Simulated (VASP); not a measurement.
# Zn2GeS3 (P1) in VASP: a series of runs

Runs on Zn2GeS3. Level: PBEsol+D3(BJ). Tasks: single point.

Program: VASP 6.6.1. These are calculated values, not measurements. Logs are shortened: lines on timing, memory, paths and dates and some standing lists are left out, and cuts for length are marked.

## 1. The cell of the first run

The typed cell holds 6 atoms: a = 3.858 Å, b = 3.858 Å, c = 10.533 Å, α = 90.00°, β = 90.00°, γ = 120.00°.

## 2. Single point, PBEsol+D3(BJ)

Input file INCAR:

```
SYSTEM = Zn2GeS3
PREC     = Accurate       ! precision mode
ENCUT    = 410            ! plane-wave cutoff, eV
EDIFF    = 1E-6           ! SCF threshold, eV
ISMEAR   = 0              ! smearing method
SIGMA    = 0.01           ! smearing width, eV
LREAL    = .FALSE.        ! projectors in reciprocal space
LASPH    = .TRUE.         ! aspherical terms in the spheres
NELM     = 120            ! most SCF steps
ALGO     = Normal         ! electronic algorithm
ISIF     = 2              ! what is computed and relaxed
LWAVE    = .FALSE.        ! write WAVECAR
LCHARG   = .FALSE.        ! write CHGCAR
GGA      = PS             ! functional
IVDW     = 12             ! dispersion correction
NBANDS   = 37             ! bands
GGA_COMPAT= .FALSE.
```

Input file KPOINTS:

```
regular mesh
0
G
  3 3 1
  0 0 0
```

Input file POSCAR:

```
Zn2GeS3
1.0
    3.8580240000      0.0000000000      0.0000000000
   -1.9290120000      3.3411470000      0.0000000000
    0.0000000000      0.0000000000     10.5328850000
Zn Ge S
2 1 3
Direct
    0.6522222947      0.3416045448      0.3434478778
    0.3600476866      0.6963111770      0.6434286523
   -0.0135530072     -0.0096882897      0.9982531851
    0.0394740658      0.0046950942      0.2917143783
    0.7279628086      0.3659593547      0.5778736785
    0.3184020916      0.6210603724      0.8827273819
```

Potentials or basis: VASP PAW PBE potentials, release 64 (Zn, Ge_d, S).

Started as:

```sh
$ cat potpaw_PBE.64/Zn/POTCAR potpaw_PBE.64/Ge_d/POTCAR potpaw_PBE.64/S/POTCAR > POTCAR
$ mpirun -np 1 vasp_std > vasp.out
```

OUTCAR:

```text
SYSTEM = Zn2GeS3
   PREC = Accurate
   ENCUT = 410
   EDIFF = 1E-6
   ISMEAR = 0
   LREAL = .FALSE.
   LASPH = .TRUE.
   NELM = 120
   ISIF = 2
   GGA = PS
   IVDW = 12
 IVDW          = 12

 ion  position               nearest neighbor table
   1  0.652  0.342  0.343-   4 2.12   4 2.29   4 2.48   5 2.48
   2  0.360  0.696  0.643-   5 2.22   5 2.34   5 2.43   6 2.53
   3  0.986  0.990  0.998-   6 2.43   6 2.55   6 2.64
   4  0.039  0.005  0.292-   1 2.12   1 2.29   1 2.48
   5  0.728  0.366  0.578-   2 2.22   2 2.34   2 2.43   1 2.48
   6  0.318  0.621  0.883-   3 2.43   2 2.53   3 2.55   3 2.64

  LATTYP: Found a hexagonal cell.
 ALAT       =     3.8580240000
 C/A-ratio  =     2.7301242812

  Lattice vectors:

 A1 = (   3.8580240000,   0.0000000000,   0.0000000000)
 A2 = (  -1.9290120000,   3.3411470000,   0.0000000000)
 A3 = (   0.0000000000,   0.0000000000,  10.5328850000)

Analysis of symmetry for initial positions (statically):
=====================================================================
 Subroutine PRICEL returns:
 Original cell was already a primitive cell.

 Routine SETGRP: Setting up the symmetry group for a
 hexagonal supercell.

 Subroutine GETGRP returns: Found  1 space group operations
 (whereof  1 operations were pure point group operations)
 out of a pool of 24 trial point group operations.

The static configuration has the point symmetry C_1 .

Analysis of symmetry for dynamics (positions and initial velocities):
=====================================================================
 Subroutine PRICEL returns:
 Original cell was already a primitive cell.

 Routine SETGRP: Setting up the symmetry group for a
 hexagonal supercell.

 Subroutine GETGRP returns: Found  1 space group operations
 (whereof  1 operations were pure point group operations)
 out of a pool of 24 trial point group operations.

The dynamic configuration has the point symmetry C_1 .

 Subroutine INISYM returns: Found  1 space group operations
 (whereof  1 operations are pure point group operations),
 and found     1 'primitive' translations

----------------------------------------------------------------------------------------

                                     Primitive cell

  volume of cell :     135.7713

  direct lattice vectors                    reciprocal lattice vectors
     3.858024000  0.000000000  0.000000000     0.259200046  0.149649207  0.000000000
    -1.929012000  3.341147000  0.000000000     0.000000000  0.299298415  0.000000000
     0.000000000  0.000000000 10.532885000     0.000000000  0.000000000  0.094940750

  length of vectors
     3.858024000  3.858024180 10.532885000     0.299298429  0.299298415  0.094940750

  position of ions in fractional coordinates (direct lattice)
     0.652222295  0.341604545  0.343447878
     0.360047687  0.696311177  0.643428652
     0.986446993  0.990311710  0.998253185
     0.039474066  0.004695094  0.291714378
     0.727962809  0.365959355  0.577873678
     0.318402092  0.621060372  0.882727382

  ion indices of the primitive-cell ions
   primitive index   ion index
                 1           1
                 2           2
                 3           3
                 4           4
                 5           5
                 6           6

----------------------------------------------------------------------------------------

 KPOINTS: regular mesh

Automatic generation of k-mesh.
 Grid dimensions read from file:
 generate k-points for:    3    3    1

 Generating k-lattice:

  Cartesian coordinates                     Fractional coordinates (reciprocal lattice)
     0.086400015  0.049883069  0.000000000     0.333333333  0.000000000  0.000000000
     0.000000000  0.099766138  0.000000000     0.000000000  0.333333333  0.000000000
     0.000000000  0.000000000  0.094940750     0.000000000  0.000000000  1.000000000

  Length of vectors
     0.099766143  0.099766138  0.094940750

  Shift w.r.t. Gamma in fractional coordinates (k-lattice)
     0.000000000  0.000000000  0.000000000

 Subroutine IBZKPT returns following result:
 ===========================================

 Found      5 irreducible k-points:

 Following reciprocal coordinates:
            Coordinates               Weight
  0.000000  0.000000  0.000000      1.000000
  0.333333  0.000000  0.000000      2.000000
  0.000000  0.333333  0.000000      2.000000
 -0.333333  0.333333  0.000000      2.000000
  0.333333  0.333333  0.000000      2.000000
   k-points           NKPTS =      5   k-points in BZ     NKDIM =      5   number of bands    NBANDS=     37
   number of dos      NEDOS =    301   number of ions     NIONS =      6
   total plane-waves  NPLWV =  54880
   dimension x,y,z NGX =    28 NGY =   28 NGZ =   70
   dimension x,y,z NGXF=    56 NGYF=   56 NGZF=  140
   ions per type =               2   1   3
   NGX,Y,Z   is equivalent  to a cutoff of  12.07, 12.07, 11.05 a.u.
   NGXF,Y,Z  is equivalent  to a cutoff of  24.13, 24.13, 22.10 a.u.
 SYSTEM =  Zn2GeS3
   PREC   = accura    normal or accurate (medium, high low for compatibility)
   ISTART =      0    job   : 0-new  1-cont  2-samecut
   ICHARG =      2    charge: 1-file 2-atom 10-const
   ISPIN  =      1    spin polarized calculation?
   LNONCOLLINEAR =      F non collinear calculations
   LSORBIT =      F    spin-orbit coupling
   LASPH  =      T    aspherical Exc in radial PAW
   ENCUT  =  410.0 eV  30.13 Ry    5.49 a.u.   6.37  6.37 17.39*2*pi/ulx,y,z
   NELM   =    120;   NELMIN=  2; NELMDL= -5     # of ELM steps
   EDIFF  = 0.1E-05   stopping-criterion for ELM
   LREAL  =      F    real-space projection
   EDIFFG = 0.1E-04   stopping-criterion for IOM
   NSW    =      0    number of steps for IOM
   IBRION =     -1    ionic relax: 0-MD 1-quasi-New 2-CG
   NFREE  =      0    steps in history (QN), initial steepest desc. (CG)
   ISIF   =      2    stress and relaxation
   ISYM   =      2    0-nonsym 1-usesym 2-fastsym
   POTIM  = 0.5000    time-step for ionic-motion
   TEBEG  =    0.0;   TEEND  =   0.0 temperature during run
   PSTRESS=    0.0 pullay stress
   NELECT =      56.0000    total number of electrons
   NUPDOWN=      -1.0000    fix difference up-down
   EMIN   =  10.00;   EMAX   =-10.00  energy-range for DOS
   EFERMI =   0.00;   METHOD = LEGACY
   ISMEAR =     0;   SIGMA  =   0.01  broadening in eV -4-tet -1-fermi 0-gaus
   EFERMI_NEDOS =   21; number of points for ismear=-14 and -15
   IALGO  =     38    algorithm
   IMIX   =      4    mixing-type and parameters
     AMIX     =   0.40;   BMIX     =  1.00
     AMIX_MAG =   1.60;   BMIX_MAG =  1.00
  volume/ion in A,a.u.               =      22.63       152.70
  Fermi-wavevector in a.u.,A,eV,Ry     =   1.218620  2.302857 20.205116  1.485034
  Thomas-Fermi vector in A             =   2.353900
   LORBIT       =      0    0 simple, 1 ext, 2 COOP (PROOUT), +10 PAW based schemes
   GGA     = PS    functional components
   LHFCALC =     F    Hartree Fock is set to
   AEXX    =    0.0000 exact exchange contribution
   IVDW    =    12    specifies the selected vdW correction
   LEPSILON=     F    determine dielectric tensor
   LRPA    =     F    only Hartree local field effects (RPA)
 non-spin polarized calculation
 Gauss-broadening in eV      SIGMA  =   0.01
  energy-cutoff  :      410.00
  volume of cell :      135.77
 maximum number of plane-waves:      2563
 NGX is ok and might be reduce to    28
   NGX = 13   NGY = 13   NGZ = 35

 number of electron      55.9999975 magnetization

 Free energy of the ion-electron system (eV)
  ---------------------------------------------------
  ext. energy  EPLUGINS =         0.00000000
  ---------------------------------------------------
  free energy    TOTEN  =       -23.54158934 eV

  energy without entropy =      -23.54158934  energy(sigma->0) =      -23.54158934

 E-fermi :   2.4575     XC(G=0):  -9.3202

 val. band max:        2.3483600212   @ k =   0.0000   0.0000   0.0000
 cond. band min:       3.4883914907   @ k =  -0.3333   0.3333   0.0000
 fundamental gap:      1.1400314694
 Fermi energy:         2.4574854470

 k-point     1 :       0.0000    0.0000    0.0000
  band No.  band energies     occupation
      1     -22.3687      2.00000
      2     -22.3633      2.00000
      3     -22.3478      2.00000
      4     -22.3406      2.00000
      5     -22.3331      2.00000
      6     -11.5252      2.00000
[... 29 lines left out ...]
     36       8.5141      0.00000
     37       8.8374      0.00000

 k-point     2 :       0.3333    0.0000    0.0000
  band No.  band energies     occupation
      1     -22.3690      2.00000
      2     -22.3600      2.00000
      3     -22.3479      2.00000
      4     -22.3435      2.00000
      5     -22.3294      2.00000
      6     -10.7875      2.00000
[... 29 lines left out ...]
     36       9.1979      0.00000
     37       9.7802      0.00000

 k-point     3 :       0.0000    0.3333    0.0000
  band No.  band energies     occupation
      1     -22.3678      2.00000
      2     -22.3626      2.00000
      3     -22.3481      2.00000
      4     -22.3418      2.00000
      5     -22.3296      2.00000
      6     -10.7529      2.00000
[... 29 lines left out ...]
     36       9.1519      0.00000
     37       9.7192      0.00000

 k-point     4 :      -0.3333    0.3333    0.0000
  band No.  band energies     occupation
      1     -22.3723      2.00000
      2     -22.3575      2.00000
      3     -22.3460      2.00000
      4     -22.3414      2.00000
      5     -22.3326      2.00000
      6     -10.8321      2.00000
[... 29 lines left out ...]
     36       9.1227      0.00000
     37       9.7452      0.00000

 k-point     5 :       0.3333    0.3333    0.0000
  band No.  band energies     occupation
      1     -22.3688      2.00000
      2     -22.3591      2.00000
      3     -22.3477      2.00000
      4     -22.3426      2.00000
      5     -22.3294      2.00000
      6     -10.2760      2.00000
[... 29 lines left out ...]
     36       9.1071      0.00000
     37       9.5898      0.00000

------------------------ aborting loop because EDIFF is reached ----------------------------------------

 Edisp (eV)   -1.45390

 E8    (eV) :    -0.8998

  FORCE on cell =-STRESS in cart. coord.  units (eV):
  Direction    XX          YY          ZZ          XY          YZ          ZX
  --------------------------------------------------------------------------------------
  -------------------------------------------------------------------------------------
  Total      -1.23558    -1.64517    -3.54024     2.24237     0.25682     1.64553
  in kB     -14.58053   -19.41391   -41.77677    26.46128     3.03065    19.41813
  external pressure =      -25.26 kB  Pullay stress =        0.00 kB

 VOLUME and BASIS-vectors are now :
 -----------------------------------------------------------------------------
  energy-cutoff  :      410.00
  volume of cell :      135.77
      direct lattice vectors                 reciprocal lattice vectors
     3.858024000  0.000000000  0.000000000     0.259200046  0.149649207  0.000000000
    -1.929012000  3.341147000  0.000000000     0.000000000  0.299298415  0.000000000
     0.000000000  0.000000000 10.532885000     0.000000000  0.000000000  0.094940750

 POSITION                                       TOTAL-FORCE (eV/Angst)
 -----------------------------------------------------------------------------------
      1.85733      1.14135      3.61750         1.681137      0.497088      0.679492
      0.04588      2.32648      6.77716         0.806077      0.190952      0.121471
      1.89541      3.30878     10.51449         0.180130     -0.343239      0.005604
      0.14324      0.01569      3.07259        -1.591232     -0.445341     -0.702880
      2.10256      1.22272      6.08668        -0.932931     -0.321777      0.085248
      0.03037      2.07505      9.29767        -0.143181      0.422317     -0.188935
 -----------------------------------------------------------------------------------
    total drift:                                0.000036      0.000422      0.003511

  FREE ENERGIE OF THE ION-ELECTRON SYSTEM (eV)
  ---------------------------------------------------
  free  energy   TOTEN  =       -24.9954940863 eV

  energy  without entropy=      -24.9954940863  energy(sigma->0) =      -24.99549409
```

Wall time 51 s (1 thread of Intel Xeon 8259CL, shared host); peak memory 0.23 GiB.

What came out:

- Free energy: -24.9955 eV
- Pressure: -2.5 GPa
- Largest force: 1.880 eV/Å
- Band gap on the k mesh: 1.14 eV (least direct gap 1.19 eV)
- Dispersion energy per atom: -0.242 eV

Forces on the atoms (eV/Å):
```
Zn   1.681  0.497  0.679
Zn   0.806  0.191  0.121
Ge   0.180 -0.343  0.006
S   -1.591 -0.445 -0.703
S   -0.933 -0.322  0.085
S   -0.143  0.422 -0.189
```

Caveat: the k points lie up to 0.63 Å⁻¹ apart; the PAW data sets were made with another functional, which shifts forces and pressure a little. A k mesh can miss the band edges.

## 3. Single point, PBEsol+D3(BJ)

Input file INCAR:

```
ALGO = Normal
EDIFF = 1E-6
ENCUT = 410
GGA = PS
GGA_COMPAT = F
ISIF = 2
ISMEAR = 0
IVDW = 12
LASPH = T
LCHARG = F
LREAL = F
LWAVE = F
NBANDS = 37
NELM = 120
PREC = Accurate
SIGMA = 0.01
```

Input file KPOINTS:

```
k-points
0
Gamma
  3 3 1
```

Input file POSCAR:

```
Zn2GeS3
1.0
    3.8580240000      0.0000000000      0.0000000000
   -1.9290120000      3.3411470000      0.0000000000
    0.0000000000      0.0000000000     10.5328850000
Zn Ge S
2 1 3
Direct
    0.6709598279      0.3563773159      0.3398478195
    0.3738102998      0.7123942766      0.6390864421
   -0.0142250030     -0.0137030786      0.9961548996
    0.0174339240     -0.0076285180      0.2898984466
    0.7446969971      0.3751603865      0.5777318370
    0.3074342077      0.6095978417      0.8826782975
```

Potentials or basis: VASP PAW PBE potentials, release 64 (Zn, Ge_d, S).

Started as:

```sh
$ cat potpaw_PBE.64/Zn/POTCAR potpaw_PBE.64/Ge_d/POTCAR potpaw_PBE.64/S/POTCAR > POTCAR
$ mpirun -np 1 vasp_std > vasp.out
```

Run time: 49 s. Hardware: 1 thread of Intel Xeon 8259CL, shared host; peak memory 0.23 GiB.

Results (log left out):

```yaml
Free_energy: -25.0264 eV
Pressure: -2.5 GPa
Largest_force: 1.189 eV/Å
Band_gap_on_the_k_mesh: 1.31 eV
Dispersion_energy_per_atom: -0.242 eV
```

Forces in eV/Å, atoms in the order of the input:
```
Zn   0.621 -0.779  0.595
Zn   0.973  0.124  0.284
Ge   0.130 -0.457  0.064
S   -0.513  0.855 -0.528
S   -1.145 -0.306 -0.098
S   -0.066  0.564 -0.316
```

Stress tensor (GPa, compression positive):
```
-2.90  1.60  1.13
 1.60 -0.68 -0.72
 1.13 -0.72 -4.05
```

Levels at points of the mesh, in eV from the valence-band top:
```
           k point  band 25  band 26  band 27  band 28  band 29  band 30  band 31  band 32
(0.00, 0.00, 0.00)    -0.74    -0.61    -0.43     0.00     1.31     2.68     2.80     2.94
```

Caveat: the k points lie up to 0.63 Å⁻¹ apart; the PAW data sets were made with another functional, which shifts forces and pressure a little.
